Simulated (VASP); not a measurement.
# Lattice of KNi2S2 across functionals and dispersion corrections, part 2 of 4

How close do the usual functionals, with and without dispersion, come to the cell of KNi2S2? The start is a cell from a database of measured crystal structures.

VASP 6.6.1, plane waves and PAW; the level of theory is named at each step.

Still holding for the runs below: The k-mesh is coarse for a metal.

So far. Step 2 (Relaxation with PBEsol): It ends with a largest force of 0.006 eV/Å and a pressure of 0.06 GPa. The volume lies -6.7 % from that of the database's start, which holds the thermal and zero-point expansion of its experiment. The conventional cell has a = 3.742 and c = 12.281 Å. The moments are lost on the way, which shrinks a magnet's cell; a magnetic solution may have been missed.

### Step 3. Relaxation with LDA

This step: LDA, spin-polarised from a ferromagnetic start; plane waves and PAW (K_sv, Ni, S) (VASP 6.6.1).

LDA, the lowest rung, knows the local density alone.

The input, INCAR:

```
SYSTEM = KNi2S2
PREC = Accurate
ENCUT = 520
EDIFF = 1E-06
NELM = 100
ISMEAR = -1
SIGMA = 0.05
LREAL = .FALSE.
ALGO = Normal
GGA = CA
NBANDS = 31
ISPIN = 2
MAGMOM = 0 1 1 0 0
LASPH = .TRUE.
LMAXMIX = 4
LORBIT = 11
LWAVE = .FALSE.
LCHARG = .FALSE.
KPAR = 2
IBRION = 2
NSW = 60
ISIF = 3
EDIFFG = -0.01
```

The input, POSCAR:

```
KNi2S2
1.0
   -3.7910000000      0.0000000000      0.0000000000
    0.0000000000      3.7910000000      0.0000000000
    1.8955000000     -1.8955000000     -6.4145000000
K Ni S
1 2 2
Direct
    0.0000000000      0.0000000000      0.0000000000
    0.7500000000      0.2500000000      0.5000000000
    0.2500000000      0.7500000000      0.5000000000
    0.6400000000      0.6400000000      0.2800000000
    0.3600000000      0.3600000000      0.7200000000
```

The input, KPOINTS:

```
Automatic mesh
0
Gamma
6 6 6
0 0 0
```

Potentials, in the order of the species: K_sv, Ni and S (PBE family, release 64).

Command:

```
mpirun -np 2 vasp_std
```

Log:

```text
[banner, memory and clock lines left out]
running    2 mpi-ranks, on    1 nodes
 distrk:  each k-point on    1 cores,    2 groups
 distr:  one band on    1 cores,    1 groups

 POSCAR found type information on POSCAR K NiS
 POSCAR found :  3 types and       5 ions
 [... a notice as in an earlier step ...]

 LDA part: xc-table for (Slater(with rela. corr.)+CA(PZ))
 , standard interpolation
 POSCAR, INCAR and KPOINTS ok, starting setup
 FFT: planning ... GRIDC
 FFT: planning ... GRID_SOFT
 FFT: planning ... GRID
 WAVECAR not read
 entering main loop
       N       E                     dE             d eps       ncg     rms          rms(c)
DAV:   1     0.312543246862E+03    0.31254E+03   -0.18060E+04  3720   0.140E+03
DAV:   2     0.846607844804E+00   -0.31170E+03   -0.29589E+03  3797   0.333E+02
DAV:   3    -0.284423996811E+02   -0.29289E+02   -0.28527E+02  4551   0.110E+02
DAV:   4    -0.296461990759E+02   -0.12038E+01   -0.11956E+01  5948   0.210E+01
DAV:   5    -0.296835700488E+02   -0.37371E-01   -0.37349E-01  5489   0.296E+00    0.179E+01
DAV:   6    -0.328722926005E+02   -0.31887E+01   -0.42793E+01  4436   0.916E+01    0.285E+01
DAV:   7    -0.266777917693E+02    0.61945E+01   -0.14894E+01  4769   0.682E+01    0.556E+00
DAV:   8    -0.267649935577E+02   -0.87202E-01   -0.20896E+00  5762   0.126E+01    0.356E+00
DAV:   9    -0.267073899375E+02    0.57604E-01   -0.18561E-01  5916   0.572E+00    0.127E+00
DAV:  10    -0.267074055217E+02   -0.15584E-04   -0.34299E-02  5790   0.143E+00    0.627E-01
DAV:  11    -0.267085853859E+02   -0.11799E-02   -0.41138E-03  5101   0.561E-01    0.319E-01
DAV:  12    -0.267085763223E+02    0.90635E-05   -0.68207E-04  5284   0.276E-01    0.130E-01
DAV:  13    -0.267086032090E+02   -0.26887E-04   -0.15314E-04  5376   0.860E-02    0.620E-02
DAV:  14    -0.267086043993E+02   -0.11903E-05   -0.13554E-05  5508   0.318E-02    0.277E-02
DAV:  15    -0.267086020318E+02    0.23675E-05   -0.68282E-06  5702   0.329E-02    0.979E-03
DAV:  16    -0.267086018978E+02    0.13397E-06   -0.32695E-06  4623   0.158E-02
   1 F= -.26708602E+02 E0= -.26682384E+02  d E =-.267086E+02  mag=     1.9408
 curvature:   0.00 expect dE= 0.000E+00 dE for cont linesearch  0.000E+00
 trial: gam= 0.00000 g(F)=  0.337E+00 g(S)=  0.105E+01 ort = 0.000E+00 (trialstep = 0.100E+01)
 search vector abs. value=  0.139E+01
 bond charge predicted
       N       E                     dE             d eps       ncg     rms          rms(c)
DAV:   1    -0.452437319742E+02   -0.18535E+02   -0.23147E+02  4438   0.161E+02    0.429E+01
DAV:   2    -0.577927422295E+02   -0.12549E+02   -0.29033E+02  4438   0.236E+02    0.584E+01
DAV:   3    -0.282780908362E+02    0.29515E+02   -0.69744E+01  4669   0.178E+02    0.127E+01
DAV:   4    -0.273862925096E+02    0.89180E+00   -0.20488E+01  5672   0.495E+01    0.837E+00
DAV:   5    -0.273087280225E+02    0.77564E-01   -0.29685E+00  5351   0.134E+01    0.636E+00
DAV:   6    -0.272766780471E+02    0.32050E-01   -0.19612E-01  6279   0.298E+00    0.392E+00
DAV:   7    -0.272589719052E+02    0.17706E-01   -0.64614E-02  6266   0.167E+00    0.172E+00
DAV:   8    -0.272577490673E+02    0.12228E-02   -0.18119E-02  5737   0.719E-01    0.110E+00
DAV:   9    -0.272572785539E+02    0.47051E-03   -0.71400E-03  5016   0.432E-01    0.631E-01
DAV:  10    -0.272573084627E+02   -0.29909E-04   -0.89817E-04  5204   0.208E-01    0.393E-01
DAV:  11    -0.272571774730E+02    0.13099E-03   -0.36912E-04  6028   0.236E-01    0.183E-01
DAV:  12    -0.272571426629E+02    0.34810E-04   -0.97873E-05  6009   0.961E-02    0.103E-01
DAV:  13    -0.272571339713E+02    0.86915E-05   -0.32324E-05  5867   0.651E-02    0.614E-02
DAV:  14    -0.272571320559E+02    0.19154E-05   -0.14272E-05  5767   0.275E-02    0.365E-02
DAV:  15    -0.272571325299E+02   -0.47397E-06   -0.26862E-06  4019   0.172E-02
   2 F= -.27257133E+02 E0= -.27236150E+02  d E =-.548531E+00  mag=     0.0005
[... from here on, the cycles between the ionic steps are left out ...]
   3 F= -.27323844E+02 E0= -.27300106E+02  d E =-.615242E+00  mag=     0.0000
   4 F= -.27323746E+02 E0= -.27300212E+02  d E =-.615144E+00  mag=     0.0000
   5 F= -.27356363E+02 E0= -.27335194E+02  d E =-.326171E-01  mag=     0.0000
   6 F= -.27371978E+02 E0= -.27352538E+02  d E =-.482325E-01  mag=     0.0000
   7 F= -.27370789E+02 E0= -.27350629E+02  d E =0.118950E-02  mag=     0.0000
   8 F= -.27376898E+02 E0= -.27357139E+02  d E =-.491954E-02  mag=     0.0000
   9 F= -.27376897E+02 E0= -.27357128E+02  d E =-.491911E-02  mag=     0.0000
  10 F= -.27377103E+02 E0= -.27357420E+02  d E =-.205697E-03  mag=     0.0000
 trial-energy change:   -0.000206  1 .order   -0.000210   -0.000253   -0.000166
 step:   3.2012(harm=  3.2012)  dis= 0.00209  next Energy=   -27.377267 (dE=-0.369E-03)
 bond charge predicted
       N       E                     dE             d eps       ncg     rms          rms(c)
DAV:   1    -0.273805638579E+02   -0.34607E-02   -0.95988E-02  3982   0.225E+00    0.450E-01
DAV:   2    -0.273807457589E+02   -0.18190E-03   -0.27647E-02  5330   0.252E+00    0.467E-01
DAV:   3    -0.273776718891E+02    0.30739E-02   -0.10167E-02  4535   0.171E+00    0.140E-01
DAV:   4    -0.273773345833E+02    0.33731E-03   -0.10335E-03  5185   0.269E-01    0.589E-02
DAV:   5    -0.273773287133E+02    0.58700E-05   -0.14471E-04  5932   0.124E-01    0.236E-02
DAV:   6    -0.273773235035E+02    0.52098E-05   -0.27297E-05  5244   0.703E-02    0.110E-02
DAV:   7    -0.273773236911E+02   -0.18761E-06   -0.33775E-06  4528   0.116E-02
  11 F= -.27377324E+02 E0= -.27357792E+02  d E =-.426219E-03  mag=     0.0000
 curvature:  -1.76 expect dE=-0.175E-04 dE for cont linesearch -0.107E-04
 trial: gam=-0.14395 g(F)=  0.247E-05 g(S)=  0.747E-05 ort = 0.393E-04 (trialstep = 0.152E+01)
 search vector abs. value=  0.388E-05
 reached required accuracy - stopping structural energy minimisation
```

The job ended after 4.6 min (2 MPI ranks of AMD EPYC 9R45, shared host; peak memory 0.5 GiB).

From OUTCAR (step 3):

```text
The static configuration has the point symmetry D_4h.

 Found     30 irreducible k-points:

   NELECT =      41.0000    total number of electrons

 E-fermi :   5.8520

 spin component 1
 k-point     1 :       0.0000    0.0000    0.0000
  band No.  band energies     occupation
    ...
     15       4.0625      1.00000
     16       4.4435      1.00000
     17       4.6679      1.00000
     18       4.6679      1.00000
     19       5.2028      1.00000
     20       6.7388      0.00000
     21       6.7388      0.00000
     22       6.7545      0.00000
     23       8.1230      0.00000
     24       8.9065      0.00000
    ...

 k-point     2 :       0.1667    0.0000    0.0000
  band No.  band energies     occupation
    ...
     15       4.0550      1.00000
     16       4.2768      1.00000
     17       4.3399      1.00000
     18       4.4557      1.00000
     19       5.3849      0.99991
     20       6.0608      0.01513
     21       6.5771      0.00000
     22       6.6415      0.00000
     23       8.8573      0.00000
     24       9.7384      0.00000
    ...

 k-point     3 :       0.3333    0.0000    0.0000
  band No.  band energies     occupation
    ...
     16       3.9441      1.00000
     17       3.9976      1.00000
     18       4.0414      1.00000
     19       5.6696      0.97458
     20       5.7509      0.88297
     21       6.1996      0.00095
     22       6.4252      0.00001
     23       9.6160      0.00000
     24       9.8792      0.00000
     25      10.2858      0.00000
    ...

 k-point     4 :       0.5000    0.0000    0.0000
  band No.  band energies     occupation
    ...
     15       3.5165      1.00000
     16       3.5217      1.00000
     17       3.8311      1.00000
     18       3.9183      1.00000
     19       5.7972      0.74945
     20       5.8793      0.36675
     21       6.0327      0.02620
     22       6.2381      0.00044
     23       9.2751      0.00000
     24      10.2638      0.00000
    ...

  Total       -0.0059901     -0.0059901     -0.0265059      0.0000000      0.0000000     -0.0000000
  in kB       -0.1164356     -0.1164356     -0.5152257      0.0000000      0.0000000     -0.0000000
  external PRESSURE =      -0.2493657 kB  Pullay stress =       0.0000000 kB

  energy-cutoff  :      520.00
  volume of cell :       82.42
      direct lattice vectors                 reciprocal lattice vectors
    -3.703132604 -0.000000000  0.000000000    -0.270041640  0.000000000 -0.083186404
    -0.000000000  3.703132604  0.000000000    -0.000000000  0.270041640 -0.083186404
     1.851566302 -1.851566302 -6.010597589    -0.000000000  0.000000000 -0.166372808

 POSITION                                       TOTAL-FORCE (eV/Angst)
 -----------------------------------------------------------------------------------
      0.00000     -0.00000     -0.00000         0.000000      0.000000      0.000000
     -1.85157      0.00000     -3.00530        -0.000000     -0.000000      0.000000
      0.00000      1.85157     -3.00530        -0.000000     -0.000000     -0.000000
     -1.85157      1.85157     -1.80499        -0.000000      0.000000      0.005057
      0.00000      0.00000     -4.20560         0.000000     -0.000000     -0.005057
 -----------------------------------------------------------------------------------
    total drift:                               -0.000000     -0.000000      0.000000

  FREE ENERGIE OF THE ION-ELECTRON SYSTEM (eV)
  ---------------------------------------------------
  free  energy   TOTEN  =       -27.3773236911 eV

  energy  without entropy=      -27.3382611189  energy(sigma->0) =      -27.35779241

 total charge
# of ion       s       p       d       tot
------------------------------------------
    1        1.957   5.520   0.053   7.530
    2        0.455   0.586   8.506   9.548
    3        0.455   0.586   8.506   9.548
    4        1.314   2.344   0.000   3.658
    5        1.314   2.344   0.000   3.658
--------------------------------------------------
tot          5.495  11.381  17.065  33.941

 magnetization (x)
# of ion       s       p       d       tot
------------------------------------------
    1       -0.000  -0.000  -0.000  -0.000
    2       -0.000   0.000   0.000   0.000
    3       -0.000   0.000   0.000   0.000
    4       -0.000   0.000   0.000  -0.000
    5       -0.000   0.000   0.000  -0.000
--------------------------------------------------
tot         -0.000  -0.000   0.000  -0.000

[... 8 parts as in an earlier step ...]

[... 4 further parts left out ...]
```

CONTCAR:

```
KNi2S2
   1.00000000000000
    -3.7031326037839083   -0.0000000000000000    0.0000000000000000
    -0.0000000000000000    3.7031326037839083    0.0000000000000000
     1.8515663018919541   -1.8515663018919541   -6.0105975892600201
  K               Ni              S
     1     2     2
Direct
     0.0000000000000000    0.0000000000000000    0.0000000000000000
     0.7500000000000000    0.2500000000000000    0.5000000000000000
     0.2500000000000000    0.7500000000000000    0.5000000000000000
     0.6501509995989790    0.6501509995989790    0.3003019991979576
     0.3498490004010211    0.3498490004010211    0.6996980008020421
```

The PAW data sets were made with PBE, though LDA sets exist; this is a small mismatch. After so large a change of volume the plane waves of the start cell no longer fit, so the final stress carries a basis-set error.

Step by step:

```
step  energy less that of the first step (eV)  largest force (eV/Å)  pressure (GPa)  volume (Å³)
   1                                   0.0000                1.8692          -10.46        92.19
   2                                  -0.5485                0.2576            6.60        77.04
   3                                  -0.6152                0.5077            0.81        80.24
   4                                  -0.6151                0.4590            1.18        80.01
   5                                  -0.6478                0.1783            1.21        80.67
   6                                  -0.6634                0.1768            1.33        81.57
   7                                  -0.6622                0.1627           -1.48        83.73
   8                                  -0.6683                0.0139           -0.06        82.57
   9                                  -0.6683                0.0106           -0.12        82.59
  10                                  -0.6685                0.0089           -0.05        82.54
  11                                  -0.6687                0.0051           -0.02        82.42
```

```
conventional cell, symmetrised  before   after   change
                         a (Å)   3.791   3.703   -2.3 %
                         b (Å)   3.791   3.703   -2.3 %
                         c (Å)  12.829  12.021   -6.3 %
              volume (Å³/atom)   18.44   16.48  -10.6 %
```

The atoms that moved most (Å, as changes of fractional coordinates times the final cell):

```
atom     dx     dy      dz  length
  S4  0.000  0.000  -0.122   0.122
  S5  0.000  0.000   0.122   0.122
```

The relaxed structure:

```xyz
5
Lattice="-3.7031 0.0000 0.0000 0.0000 3.7031 0.0000 1.8516 -1.8516 -6.0106" Properties=species:S:1:pos:R:3 pbc="T T T"
K     0.0000    0.0000    0.0000
Ni   -1.8516    0.0000   -3.0053
Ni    0.0000    1.8516   -3.0053
S    -1.8516    1.8516   -1.8050
S     0.0000    0.0000   -4.2056
```

This step gave:

```
free energy (TOTEN)             : -27.38 eV
energy at zero smearing         : -27.36 eV
Fermi energy                    : 5.852 eV
pressure                        : -0.02494 GPa
SCF cycles over all ionic steps : 106
```

It ends at 16.48 Å³/atom, -10.6 % from the start, with -0.02 GPa left. The conventional cell has a = 3.703 and c = 12.021 Å. The moments are lost on the way, which shrinks a magnet's cell; a magnetic solution may have been missed.

[end of part 2 of 4]

[Lines on the potential files, build, host, timing and source positions are cut from VASP's logs without a mark.]

[Logs are printed without paths, hosts, clocks, repeated set-up lines and the standing remarks that a program may print on its own settings, such as how far it seeks lower states.]

[Hosts, paths, dates, database ids (printed as entryN), source tags and the programs' standing remarks are cut or masked in the printed files.]

[A measured line is paired with the nearest computed mode of its activity, which favours agreement.]

[In band tables of VASP the shares of atoms and orbitals are scaled to a sum of 1 inside the atoms' spheres.]
